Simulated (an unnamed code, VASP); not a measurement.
# P2O5 (Pnma) in two plane-wave programs, part 3 of 3

One calculation is typed for both programs; each brings its own data sets. How far apart do they land? Of the first pair: The structure shown is the start of the unnamed-code relaxation below; VASP solves that cell, so the two are compared at the walk's first step.

VASP 6.6.1 and the unnamed code.

So far. Step 3 (VASP: single point, LDA, start cell, pair 1): The run ends at a pressure of -1.44 GPa, with forces up to 0.15 eV/Å.

### 6. VASP: single point, LDA, relaxed cell, pair 2

Level of this step: LDA; plane waves and PAW (P, O) (VASP).

The same cell, functional (in two slightly different forms), mesh and smearing now go to VASP, with its own data sets.

INCAR reads:

```
SYSTEM = P2O5
PREC = Accurate
ENCUT = 600
EDIFF = 1E-06
NELM = 120
ISMEAR = -1
SIGMA = 0.01
LREAL = .FALSE.
ALGO = Normal
GGA = PW92
NBANDS = 100
LORBIT = 11
LWAVE = .FALSE.
LCHARG = .FALSE.
ISIF = 2
LASPH = .TRUE.
GGA_COMPAT = .FALSE.
EFERMI = MIDGAP
KPAR = 4
```

POSCAR reads:

```
P2O5
1.0
    9.0339751588      0.0000000000      0.0000000000
    0.0000000000      4.8748305572      0.0000000000
    0.0000000000      0.0000000000      7.0863585509
P O
8 20
Direct
    0.2387979935      0.2500000000      0.7083020766
    0.7612020065      0.7500000000      0.2916979234
    0.2612020065      0.7500000000      0.2083020766
    0.7387979935      0.2500000000      0.7916979234
    0.4068319917      0.2500000000      0.3467687242
    0.5931680083      0.7500000000      0.6532312758
    0.0931680083      0.7500000000      0.8467687242
    0.9068319917      0.2500000000      0.1532312758
    0.2750651425      0.2500000000      0.4906796233
    0.7249348575      0.7500000000      0.5093203767
    0.2249348575      0.7500000000      0.9906796233
    0.7750651425      0.2500000000      0.0093203767
    0.3591138616      0.2500000000      0.8422995277
    0.6408861384      0.7500000000      0.1577004723
    0.1408861384      0.7500000000      0.3422995277
    0.8591138616      0.2500000000      0.6577004723
    0.5582734473      0.2500000000      0.4172026686
    0.4417265527      0.7500000000      0.5827973314
    0.9417265527      0.7500000000      0.9172026686
    0.0582734473      0.2500000000      0.0827973314
    0.1297210722      0.9982596292      0.7141553301
    0.8702789278      0.4982596292      0.2858446699
    0.3702789278      0.0017403708      0.2141553301
    0.6297210722      0.5017403708      0.7858446699
    0.8702789278      0.0017403708      0.2858446699
    0.1297210722      0.5017403708      0.7141553301
    0.6297210722      0.9982596292      0.7858446699
    0.3702789278      0.4982596292      0.2141553301
```

KPOINTS reads:

```
Automatic mesh
0
Gamma
3 6 4
0 0 0
```

Potentials, in the order of the species: P and O (LDA family, release 64).

On the command line:

```
> mpirun -np 4 vasp_std
```

Output:

```text
[banner, memory and clock lines left out]
running    4 mpi-ranks, on    1 nodes
[...]
[... a notice as in an earlier step ...]

 [... a notice as in an earlier step ...]

 LDA part: xc-table for (Slater(with rela. corr.)+PW92), standard interpolation
 POSCAR, INCAR and KPOINTS ok, starting setup
[...]
entering main loop
       N       E                     dE             d eps       ncg     rms          rms(c)
DAV:   1     0.111889433460E+04    0.11189E+04   -0.95606E+04  4800   0.171E+03
DAV:   2    -0.173559107388E+03   -0.12925E+04   -0.12591E+04  5860   0.370E+02
DAV:   3    -0.247630534552E+03   -0.74071E+02   -0.73608E+02  5704   0.934E+01
DAV:   4    -0.248899822371E+03   -0.12693E+01   -0.12632E+01  6000   0.127E+01
[...]
DAV:  13    -0.219776512306E+03    0.66156E-06   -0.23334E-05  5664   0.281E-02    0.226E-02
DAV:  14    -0.219776513341E+03   -0.10349E-05   -0.20590E-05  5736   0.185E-02    0.887E-03
DAV:  15    -0.219776512427E+03    0.91363E-06   -0.28609E-06  3864   0.834E-03
   1 F= -.21977651E+03 E0= -.21977651E+03  d E =0.000000E+00
```

Hardware: 4 MPI ranks of Intel Xeon Platinum 8488C (Sapphire Rapids), shared host.

Parts of OUTCAR (step 6):

```text
  Total       -3.7751445     -2.9728813     -3.5550471      0.0000000      0.0000000      0.0000000
  in kB      -19.3812873    -15.2625327    -18.2513253      0.0000000      0.0000000      0.0000000
  external PRESSURE =     -17.6317151 kB  Pullay stress =       0.0000000 kB

 POSITION                                       TOTAL-FORCE (eV/Angst)
 -----------------------------------------------------------------------------------
      2.15730      1.21871      5.01928        -0.052989      0.000000     -0.055619
      6.87668      3.65612      2.06708         0.052989      0.000000      0.055619
      2.35969      3.65612      1.47610         0.052989      0.000000     -0.055619
      6.67428      1.21871      5.61026        -0.052989      0.000000      0.055619
      3.67531      1.21871      2.45733        -0.003185      0.000000     -0.083894
      5.35867      3.65612      4.62903         0.003185      0.000000      0.083894
      0.84168      3.65612      6.00051         0.003185      0.000000     -0.083894
      8.19230      1.21871      1.08585        -0.003185     -0.000000      0.083894
      2.48493      1.21871      3.47713         0.119620      0.000000      0.053200
      6.54904      3.65612      3.60923        -0.119620     -0.000000     -0.053200
      2.03206      3.65612      7.02031        -0.119620      0.000000      0.053200
      7.00192      1.21871      0.06605         0.119620     -0.000000     -0.053200
      3.24423      1.21871      5.96884        -0.123982     -0.000000     -0.114167
      5.78975      3.65612      1.11752         0.123982      0.000000      0.114167
[...]
-----------------------------------------------------------------------------------
    total drift:                               -0.000000      0.000000     -0.000000

  FREE ENERGIE OF THE ION-ELECTRON SYSTEM (eV)
  ---------------------------------------------------
  free  energy   TOTEN  =      -219.7765124273 eV

  energy  without entropy=     -219.7765124273  energy(sigma->0) =     -219.77651243

[... 1 part as in an earlier step ...]

[... 2 further parts left out ...]
[key lines of the parts left out:]
E-fermi :   4.4209
```

The run ends at a pressure of -1.76 GPa, with forces up to 0.17 eV/Å.

### 7. Side by side

What differs besides the data sets and the points named for the pairs above, as far as they apply: the cutoff is 420 eV in the unnamed code and 600 eV in VASP; the unnamed code's pressure holds a Pulay correction, VASP's none. Total energies have different zeros and are not compared.

The two programs side by side:

```tsv
quantity	unnamed code	VASP	difference
pressure (GPa)	-0.03	-1.76	+1.74
gap on the k mesh (eV)	5.538	5.484	+0.054
```

Forces on 7 of the 28 atoms, those with the largest forces and the largest differences (eV/Å; atoms numbered as in POSCAR):

```tsv
atom	unnamed code x, y, z	VASP x, y, z
O13	-0.002, 0.000, -0.001	-0.124, 0.000, -0.114
O14	0.002, 0.000, 0.001	0.124, 0.000, 0.114
O15	0.002, 0.000, -0.001	0.124, 0.000, -0.114
O16	-0.002, 0.000, 0.001	-0.124, 0.000, 0.114
O21	-0.001, 0.000, 0.001	0.082, -0.005, 0.120
O22	0.001, 0.000, -0.001	-0.082, -0.005, -0.120
O23	0.001, 0.000, 0.001	-0.082, 0.005, 0.120
```

The forces differ by 75 meV/Å r.m.s., where the r.m.s. force is 0.001 eV/Å in the unnamed code and 0.076 eV/Å in VASP: the atoms lie near their places of rest in the unnamed code, so a percentage would say little (all taken over all components). A gap on the mesh is an upper bound, since the band edges may lie between its points.

### 8. Results

| Quantity | Value |
| --- | --- |
| r.m.s. force difference (single point, LDA, start cell, pair 1) | 72 meV/Å |
| r.m.s. force difference (single point, LDA, relaxed cell, pair 2) | 75 meV/Å |
| difference in pressure (single point, LDA, relaxed cell, pair 2) | 1.7 GPa |
| difference in gap on the k mesh (single point, LDA, relaxed cell, pair 2) | 0.054 eV |

**Reading.** The r.m.s. force difference is 75 meV/Å (single point, LDA, relaxed cell, pair 2), beyond the 12 meV/Å picked in this series as the mark of a large difference. What causes the difference of the single point, LDA, start cell, pair 1 pair stays open here. By the marks of this series, far apart in the single point, LDA, relaxed cell, pair 2 pair: the r.m.s. force difference, 75 meV/Å and the difference in pressure, 1.7 GPa. What causes the difference of the single point, LDA, relaxed cell, pair 2 pair stays open here. Such differences can come from data sets, numerical settings and the points named under the comparisons, not from the functional's error against experiment.

[Lines on the potential files, build, host, timing and source positions are cut from VASP's logs without a mark.]

[Logs are printed without paths, hosts, clocks, repeated set-up lines and the standing remarks that a program may print on its own settings, such as how far it seeks lower states.]

[Hosts, paths, dates, database ids (printed as entryN), source tags and the programs' standing remarks are cut or masked in the printed files.]

[VASP runs that did not converge can be left out without a line of their own.]
